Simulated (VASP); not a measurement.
# CdHgSe2 (P-4m2) in VASP: a series of runs

CdHgSe2 is run at these levels: PBEsol; tasks: single point.

Program: VASP 6.6.1. These are calculated values, not measurements. Logs are shortened: lines on timing, memory, paths and dates and some standing lists are left out, and cuts for length are marked.

## Step 1: The cell of the first run

Symmetry: P-4m2, No. 115, tetragonal system. Conventional cell: a = 4.214 Å, b = 4.214 Å, c = 5.947 Å, α = 90.00°, β = 90.00°, γ = 90.00°. Cd (site symmetry -4m2) has 4 Se at 2.57 Å within 3.4 Å. Within 3.4 Å of Hg (site symmetry -4m2) lie 4 Se at 2.59 Å. Se (site symmetry 2mm) has 2 Cd at 2.57 Å and 2 Hg at 2.59 Å within 3.4 Å.

## Step 2: Single point, PBEsol

File INCAR:

```
SYSTEM = CdHgSe2
  PREC = Accurate
  ENCUT = 520
  EDIFF = 1E-7
  ISMEAR = -1
  SIGMA = 0.02
  LREAL = .False.
  LASPH = .True.
  NELM = 60
  ALGO = Normal
  ISIF = 2
  LWAVE = .False.
  LCHARG = .True.
  GGA = PS
  LELF = .True.
  LVHAR = .True.
  NBANDS = 26
```

File KPOINTS:

```
regular mesh
0
Gamma
  4 4 4
  0 0 0
```

File POSCAR:

```
CdHgSe2
1.0
    4.2136129095      0.0000000000      0.0000000000
    0.0000000000      4.2136129095      0.0000000000
    0.0000000000      0.0000000000      5.9466827682
Cd Hg Se
1 1 2
Direct
    0.5000000000      0.5000000000      0.5000000000
    0.0000000000      0.0000000000      0.0000000000
    0.0000000000      0.5000000000      0.2530090000
    0.5000000000      0.0000000000      0.7469910000
```

Potentials or basis: VASP PAW PBE potentials, release 64 (Cd, Hg, Se).

On the command line:

```
cat potpaw_PBE.64/Cd/POTCAR potpaw_PBE.64/Hg/POTCAR potpaw_PBE.64/Se/POTCAR > POTCAR
mpirun -np 1 vasp_std > vasp.out
```

OUTCAR:

```text
SYSTEM = CdHgSe2
   PREC = Accurate
   ENCUT = 520
   EDIFF = 1E-7
   ISMEAR = -1
   LREAL = .False.
   LASPH = .True.
   NELM = 60
   ISIF = 2
   GGA = PS

 ion  position               nearest neighbor table
   1  0.500  0.500  0.500-   3 2.57   4 2.57   4 2.57   3 2.57
   2  0.000  0.000  0.000-   3 2.59   4 2.59   3 2.59   4 2.59
   3  0.000  0.500  0.253-   1 2.57   1 2.57   2 2.59   2 2.59
   4  0.500  0.000  0.747-   1 2.57   1 2.57   2 2.59   2 2.59

  LATTYP: Found a simple tetragonal cell.
 ALAT       =     4.2136129095
 C/A-ratio  =     1.4113025795

  Lattice vectors:

 A1 = (   4.2136129095,   0.0000000000,   0.0000000000)
 A2 = (   0.0000000000,   4.2136129095,   0.0000000000)
 A3 = (   0.0000000000,   0.0000000000,   5.9466827682)

Analysis of symmetry for initial positions (statically):
=====================================================================
 Subroutine PRICEL returns:
 Original cell was already a primitive cell.

 Routine SETGRP: Setting up the symmetry group for a
 simple tetragonal supercell.

 Subroutine GETGRP returns: Found  8 space group operations
 (whereof  8 operations were pure point group operations)
 out of a pool of 16 trial point group operations.

The static configuration has the point symmetry D_2d.

Analysis of symmetry for dynamics (positions and initial velocities):
=====================================================================
 Subroutine PRICEL returns:
 Original cell was already a primitive cell.

 Routine SETGRP: Setting up the symmetry group for a
 simple tetragonal supercell.

 Subroutine GETGRP returns: Found  8 space group operations
 (whereof  8 operations were pure point group operations)
 out of a pool of 16 trial point group operations.

The dynamic configuration has the point symmetry D_2d.

 Subroutine INISYM returns: Found  8 space group operations
 (whereof  8 operations are pure point group operations),
 and found     1 'primitive' translations

----------------------------------------------------------------------------------------

                                     Primitive cell

  volume of cell :     105.5806

  direct lattice vectors                    reciprocal lattice vectors
     4.213612910  0.000000000  0.000000000     0.237326024  0.000000000  0.000000000
     0.000000000  4.213612910  0.000000000     0.000000000  0.237326024  0.000000000
     0.000000000  0.000000000  5.946682768     0.000000000  0.000000000  0.168160980

  length of vectors
     4.213612910  4.213612910  5.946682768     0.237326024  0.237326024  0.168160980

  position of ions in fractional coordinates (direct lattice)
     0.500000000  0.500000000  0.500000000
     0.000000000  0.000000000  0.000000000
     0.000000000  0.500000000  0.253009000
     0.500000000  0.000000000  0.746991000

  ion indices of the primitive-cell ions
   primitive index   ion index
                 1           1
                 2           2
                 3           3
                 4           4

----------------------------------------------------------------------------------------

 KPOINTS: regular mesh

Automatic generation of k-mesh.
 Grid dimensions read from file:
 generate k-points for:    4    4    4

 Generating k-lattice:

  Cartesian coordinates                     Fractional coordinates (reciprocal lattice)
     0.059331506  0.000000000  0.000000000     0.250000000  0.000000000  0.000000000
     0.000000000  0.059331506  0.000000000     0.000000000  0.250000000  0.000000000
     0.000000000  0.000000000  0.042040245     0.000000000  0.000000000  0.250000000

  Length of vectors
     0.059331506  0.059331506  0.042040245

  Shift w.r.t. Gamma in fractional coordinates (k-lattice)
     0.000000000  0.000000000  0.000000000

 Subroutine IBZKPT returns following result:
 ===========================================

 Found     18 irreducible k-points:

 Following reciprocal coordinates:
            Coordinates               Weight
  0.000000  0.000000  0.000000      1.000000
  0.250000  0.000000  0.000000      4.000000
  0.500000  0.000000  0.000000      2.000000
  0.250000  0.250000  0.000000      4.000000
  0.500000  0.250000  0.000000      4.000000
  0.500000  0.500000  0.000000      1.000000
[... 10 lines left out ...]
  0.500000  0.250000  0.500000      4.000000
  0.500000  0.500000  0.500000      1.000000
   k-points           NKPTS =     18   k-points in BZ     NKDIM =     18   number of bands    NBANDS=     26
   number of dos      NEDOS =    301   number of ions     NIONS =      4
   total plane-waves  NPLWV =  49152
   dimension x,y,z NGX =    32 NGY =   32 NGZ =   48
   dimension x,y,z NGXF=    64 NGYF=   64 NGZF=   96
   ions per type =               1   1   2
   NGX,Y,Z   is equivalent  to a cutoff of  12.63, 12.63, 13.42 a.u.
   NGXF,Y,Z  is equivalent  to a cutoff of  25.25, 25.25, 26.84 a.u.
 SYSTEM =  CdHgSe2
   PREC   = accura    normal or accurate (medium, high low for compatibility)
   ISTART =      0    job   : 0-new  1-cont  2-samecut
   ICHARG =      2    charge: 1-file 2-atom 10-const
   ISPIN  =      1    spin polarized calculation?
   LNONCOLLINEAR =      F non collinear calculations
   LSORBIT =      F    spin-orbit coupling
   LASPH  =      T    aspherical Exc in radial PAW
   ENCUT  =  520.0 eV  38.22 Ry    6.18 a.u.   7.83  7.83 11.06*2*pi/ulx,y,z
   NELM   =     60;   NELMIN=  2; NELMDL= -5     # of ELM steps
   EDIFF  = 0.1E-06   stopping-criterion for ELM
   LREAL  =      F    real-space projection
   EDIFFG = 0.1E-05   stopping-criterion for IOM
   NSW    =      0    number of steps for IOM
   IBRION =     -1    ionic relax: 0-MD 1-quasi-New 2-CG
   NFREE  =      0    steps in history (QN), initial steepest desc. (CG)
   ISIF   =      2    stress and relaxation
   ISYM   =      2    0-nonsym 1-usesym 2-fastsym
   POTIM  = 0.5000    time-step for ionic-motion
   TEBEG  =    0.0;   TEEND  =   0.0 temperature during run
   PSTRESS=    0.0 pullay stress
   NELECT =      36.0000    total number of electrons
   NUPDOWN=      -1.0000    fix difference up-down
   EMIN   =  10.00;   EMAX   =-10.00  energy-range for DOS
   EFERMI =   0.00;   METHOD = LEGACY
   ISMEAR =    -1;   SIGMA  =   0.02  broadening in eV -4-tet -1-fermi 0-gaus
   EFERMI_NEDOS =   21; number of points for ismear=-14 and -15
   IALGO  =     38    algorithm
   IMIX   =      4    mixing-type and parameters
     AMIX     =   0.40;   BMIX     =  1.00
     AMIX_MAG =   1.60;   BMIX_MAG =  1.00
  volume/ion in A,a.u.               =      26.40       178.12
  Fermi-wavevector in a.u.,A,eV,Ry     =   1.143706  2.161291 17.797276  1.308063
  Thomas-Fermi vector in A             =   2.280400
   LORBIT       =      0    0 simple, 1 ext, 2 COOP (PROOUT), +10 PAW based schemes
   GGA     = PS    functional components
   LHFCALC =     F    Hartree Fock is set to
   AEXX    =    0.0000 exact exchange contribution
   IVDW    =     0    specifies the selected vdW correction
   LEPSILON=     F    determine dielectric tensor
   LRPA    =     F    only Hartree local field effects (RPA)
 non-spin polarized calculation
  energy-cutoff  :      520.00
  volume of cell :      105.58
 maximum number of plane-waves:      2860
 NGX is ok and might be reduce to    32
   NGX = 15   NGY = 15   NGZ = 23

 number of electron      36.0000006 magnetization

 Free energy of the ion-electron system (eV)
  ---------------------------------------------------
  ext. energy  EPLUGINS =         0.00000000
  ---------------------------------------------------
  free energy    TOTEN  =       -10.78439109 eV

  energy without entropy =      -10.78330184  energy(sigma->0) =      -10.78384647

 E-fermi :   1.8137     XC(G=0):  -9.4741

 val. band max:        1.8087881403   @ k =   0.0000   0.0000   0.0000
 cond. band min:       3.0420505956   @ k =   0.5000   0.0000   0.5000
 fundamental gap:      1.2332624553
 Fermi energy:         1.8136887962

 k-point     1 :       0.0000    0.0000    0.0000
  band No.  band energies     occupation
      1     -11.6933      2.00000
      2     -11.0247      2.00000
      3      -6.5414      2.00000
      4      -6.5414      2.00000
      5      -6.3935      2.00000
      6      -6.3623      2.00000
[... 18 lines left out ...]
     25      10.5633      0.00000
     26      11.0950      0.00000

 k-point     2 :       0.2500    0.0000    0.0000
  band No.  band energies     occupation
      1     -11.5174      2.00000
      2     -11.0399      2.00000
      3      -6.5228      2.00000
      4      -6.5112      2.00000
      5      -6.3247      2.00000
      6      -6.2677      2.00000
[... 18 lines left out ...]
     25       9.8648      0.00000
     26      10.2726      0.00000

 k-point     3 :       0.5000    0.0000    0.0000
  band No.  band energies     occupation
      1     -11.2208      2.00000
      2     -11.1693      2.00000
      3      -6.5027      2.00000
      4      -6.4437      2.00000
      5      -6.2597      2.00000
      6      -6.2498      2.00000
[... 18 lines left out ...]
     25       8.6174      0.00000
     26       8.8168      0.00000

 k-point     4 :       0.2500    0.2500    0.0000
  band No.  band energies     occupation
      1     -11.3662      2.00000
      2     -11.0268      2.00000
      3      -6.4841      2.00000
      4      -6.4555      2.00000
      5      -6.2796      2.00000
      6      -6.2312      2.00000
[... 18 lines left out ...]
     25       9.2729      0.00000
     26       9.2965      0.00000
[... 322 lines left out ...]
      1     -11.2160      2.00000
      2     -11.1737      2.00000
      3      -6.5018      2.00000
      4      -6.3978      2.00000
      5      -6.2753      2.00000
      6      -6.2362      2.00000
[... 18 lines left out ...]
     25       8.7137      0.00000
     26       8.7340      0.00000

 k-point    17 :       0.5000    0.2500    0.5000
  band No.  band energies     occupation
      1     -11.1221      2.00000
      2     -11.0970      2.00000
      3      -6.4588      2.00000
      4      -6.3254      2.00000
      5      -6.3197      2.00000
      6      -6.1578      2.00000
[... 18 lines left out ...]
     25       9.5829      0.00000
     26       9.8776      0.00000

 k-point    18 :       0.5000    0.5000    0.5000
  band No.  band energies     occupation
      1     -11.0276      2.00000
      2     -11.0276      2.00000
      3      -6.3699      2.00000
      4      -6.3683      2.00000
      5      -6.1987      2.00000
      6      -6.1467      2.00000
[... 18 lines left out ...]
     25       9.0606      0.00000
     26       9.2642      0.00000

------------------------ aborting loop because EDIFF is reached ----------------------------------------

  FORCE on cell =-STRESS in cart. coord.  units (eV):
  Direction    XX          YY          ZZ          XY          YZ          ZX
  --------------------------------------------------------------------------------------
  -------------------------------------------------------------------------------------
  Total        3.5781358      3.5781358      3.3848797      0.0000000      0.0000000     -0.0000000
  in kB       54.2979412     54.2979412     51.3652944      0.0000000      0.0000000     -0.0000000
  external PRESSURE =      53.3203923 kB  Pullay stress =       0.0000000 kB

 VOLUME and BASIS-vectors are now :
 -----------------------------------------------------------------------------
  energy-cutoff  :      520.00
  volume of cell :      105.58
      direct lattice vectors                 reciprocal lattice vectors
     4.213612910  0.000000000  0.000000000     0.237326024  0.000000000  0.000000000
     0.000000000  4.213612910  0.000000000     0.000000000  0.237326024  0.000000000
     0.000000000  0.000000000  5.946682768     0.000000000  0.000000000  0.168160980

 POSITION                                       TOTAL-FORCE (eV/Angst)
 -----------------------------------------------------------------------------------
      2.10681      2.10681      2.97334         0.000000      0.000000      0.000000
      0.00000      0.00000      0.00000         0.000000     -0.000000      0.000000
      0.00000      2.10681      1.50456         0.000000     -0.000000      0.020750
      2.10681      0.00000      4.44212         0.000000     -0.000000     -0.020750
 -----------------------------------------------------------------------------------
    total drift:                                0.000000      0.000000     -0.000000

  FREE ENERGIE OF THE ION-ELECTRON SYSTEM (eV)
  ---------------------------------------------------
  free  energy   TOTEN  =       -10.7843910885 eV

  energy  without entropy=      -10.7833018434  energy(sigma->0) =      -10.78384647
```

Wall time 34 s (1 thread of Intel Xeon 6975P-C, shared host); peak memory 0.24 GiB.

What came out:

| Quantity | Value |
| --- | --- |
| Free energy | -10.7844 eV |
| Pressure | 5.3 GPa |
| Largest force | 0.021 eV/Å |
| Band gap on the k mesh | zero (filled and empty bands touch) |

Forces in eV/Å, atoms in the order of the input:
```
Cd   0.000  0.000  0.000
Hg   0.000  0.000  0.000
Se   0.000  0.000  0.021
Se   0.000  0.000 -0.021
```

Caveat: the k points lie up to 0.37 Å⁻¹ apart; the PAW data sets were made with another functional, which shifts forces and pressure a little; spin-orbit coupling is left out, which moves the levels of the heavy elements.

## Step 3: Single point, PBEsol

This run uses another cell than the first one, of 27.13 Å³/atom, 1.028 times its volume.

File INCAR:

```
PREC     = Accurate       # precision mode
ENCUT    = 520            # plane-wave cutoff, eV
EDIFF    = 1E-6           # SCF threshold, eV
ISMEAR   = -1             # smearing method
SIGMA    = 0.02           # smearing width, eV
LREAL    = F              # projectors in reciprocal space
LASPH    = T              # aspherical terms in the spheres
NELM     = 80             # most SCF steps
ALGO     = Normal         # electronic algorithm
ISIF     = 2              # what is computed and relaxed
LWAVE    = F              # write WAVECAR
LCHARG   = F              # write CHGCAR
GGA      = PS             # functional
NBANDS   = 26             # bands
```

File KPOINTS:

```
Automatic mesh
0
Gamma
  4 4 4
```

File POSCAR:

```
CdHgSe2
1.0
    4.2522720681      0.0000000000      0.0000000000
    0.0000000000      4.2522720681      0.0000000000
    0.0000000000      0.0000000000      6.0012425385
Cd Hg Se
1 1 2
Direct
    0.5000000000      0.5000000000      0.5000000000
    0.0000000000      0.0000000000      0.0000000000
    0.0000000000      0.5000000000      0.2530090000
    0.5000000000      0.0000000000      0.7469910000
```

Potentials or basis: VASP PAW PBE potentials, release 64 (Cd, Hg, Se).

On the command line:

```
cat potpaw_PBE.64/Cd/POTCAR potpaw_PBE.64/Hg/POTCAR potpaw_PBE.64/Se/POTCAR > POTCAR
mpirun -np 1 vasp_std > vasp.out
```

It took 33 s on 1 thread of Intel Xeon 6975P-C, shared host; peak memory 0.24 GiB.

Results (log left out):

```yaml
Free_energy: -10.8641 eV
Pressure: 3.4 GPa
Largest_force: 0.010 eV/Å
Band_gap_on_the_k_mesh: zero (filled and empty bands touch)
```

Forces in eV/Å, atoms in the order of the input:
```
Cd   0.000  0.000  0.000
Hg   0.000  0.000  0.000
Se   0.000  0.000  0.010
Se   0.000  0.000 -0.010
```

Stress tensor (GPa, compression positive):
```
3.46 0.00 0.00
0.00 3.46 0.00
0.00 0.00 3.19
```

Levels at points of the mesh, in eV from the Fermi level:
```tsv
k point	band 14	band 15	band 16	band 17	band 18	band 19	band 20	band 21	band 22	band 23
(0.00, 0.00, 0.00)	-2.29	-2.29	-0.24	-0.04	-0.01	-0.01	2.86	3.22	5.59	5.59
(0.50, 0.00, 0.00)	-3.84	-2.51	-2.37	-1.09	-0.85	2.78	3.50	5.53	5.60	6.07
(0.50, 0.50, 0.00)	-4.39	-2.33	-2.26	-2.26	-2.19	2.65	2.84	2.84	3.76	8.63
(0.00, 0.00, 0.50)	-2.51	-1.45	-1.45	-1.09	-1.09	2.57	2.99	3.53	3.88	7.40
(0.50, 0.00, 0.50)	-5.00	-1.10	-1.02	-0.88	-0.81	1.22	2.11	6.12	6.18	6.28
(0.50, 0.50, 0.50)	-4.59	-2.72	-2.72	-2.62	-2.43	3.94	4.91	5.04	5.04	6.23
```

Caveat: the k points lie up to 0.37 Å⁻¹ apart; the PAW data sets were made with another functional, which shifts forces and pressure a little; spin-orbit coupling is left out, which moves the levels of the heavy elements.

## Step 4: Single point, PBEsol

This run uses another cell than the first one, of 27.86 Å³/atom, 1.056 times its volume.

File INCAR:

```
SYSTEM = CdHgSe2
  PREC = Accurate
  ENCUT = 520
  EDIFF = 1E-6
  ISMEAR = -1
  SIGMA = 0.02
  LREAL = .False.
  LASPH = .True.
  NELM = 60
  ALGO = Normal
  ISIF = 2
  LWAVE = .False.
  LCHARG = .True.
  GGA = PS
  LELF = .True.
  LVHAR = .True.
  NBANDS = 26
```

File KPOINTS:

```
Automatic mesh
0
Gamma
  4 4 4
  0 0 0
```

File POSCAR:

```
CdHgSe2
1.0
    4.2902407921      0.0000000000      0.0000000000
    0.0000000000      4.2902407921      0.0000000000
    0.0000000000      0.0000000000      6.0548278965
Cd Hg Se
1 1 2
Direct
    0.5000000000      0.5000000000      0.5000000000
    0.0000000000      0.0000000000      0.0000000000
    0.0000000000      0.5000000000      0.2530090000
    0.5000000000      0.0000000000      0.7469910000
```

On the command line:

```
cat potpaw_PBE.64/Cd/POTCAR potpaw_PBE.64/Hg/POTCAR potpaw_PBE.64/Se/POTCAR > POTCAR
mpirun -np 1 vasp_std > vasp.out
```

Wall time 31 s (1 thread of Intel Xeon 6975P-C, shared host); peak memory 0.24 GiB.

Results (log left out):

```
Free energy            : -10.9105 eV
Pressure               : 1.7 GPa
Band gap on the k mesh : zero (filled and empty bands touch)
```

Forces on the atoms (eV/Å):
```
Cd   0.000  0.000  0.000
Hg   0.000  0.000  0.000
Se   0.000  0.000  0.003
Se   0.000  0.000 -0.003
```

Stress tensor (GPa, compression positive):
```
1.77 0.00 0.00
0.00 1.77 0.00
0.00 0.00 1.52
```

Levels at points of the mesh, in eV from the Fermi level:
| k point | band 14 | band 15 | band 16 | band 17 | band 18 | band 19 | band 20 | band 21 | band 22 | band 23 |
| --- | --- | --- | --- | --- | --- | --- | --- | --- | --- | --- |
| (0.00, 0.00, 0.00) | -2.18 | -2.18 | -0.28 | -0.03 | -0.01 | -0.01 | 2.91 | 3.20 | 5.61 | 5.61 |
| (0.50, 0.00, 0.00) | -3.75 | -2.39 | -2.26 | -1.04 | -0.81 | 2.72 | 3.44 | 5.55 | 5.62 | 6.03 |
| (0.50, 0.50, 0.00) | -4.27 | -2.22 | -2.15 | -2.15 | -2.08 | 2.64 | 2.90 | 2.90 | 3.74 | 8.54 |
| (0.00, 0.00, 0.50) | -2.48 | -1.38 | -1.38 | -1.04 | -1.04 | 2.50 | 2.95 | 3.59 | 3.92 | 7.36 |
| (0.50, 0.00, 0.50) | -4.82 | -1.05 | -0.97 | -0.83 | -0.77 | 1.20 | 2.09 | 6.13 | 6.20 | 6.28 |
| (0.50, 0.50, 0.50) | -4.44 | -2.58 | -2.58 | -2.50 | -2.33 | 3.84 | 4.81 | 5.05 | 5.05 | 6.20 |

Caveat: the k points lie up to 0.37 Å⁻¹ apart; the PAW data sets were made with another functional, which shifts forces and pressure a little; spin-orbit coupling is left out, which moves the levels of the heavy elements.

[end of part 1 of 2]
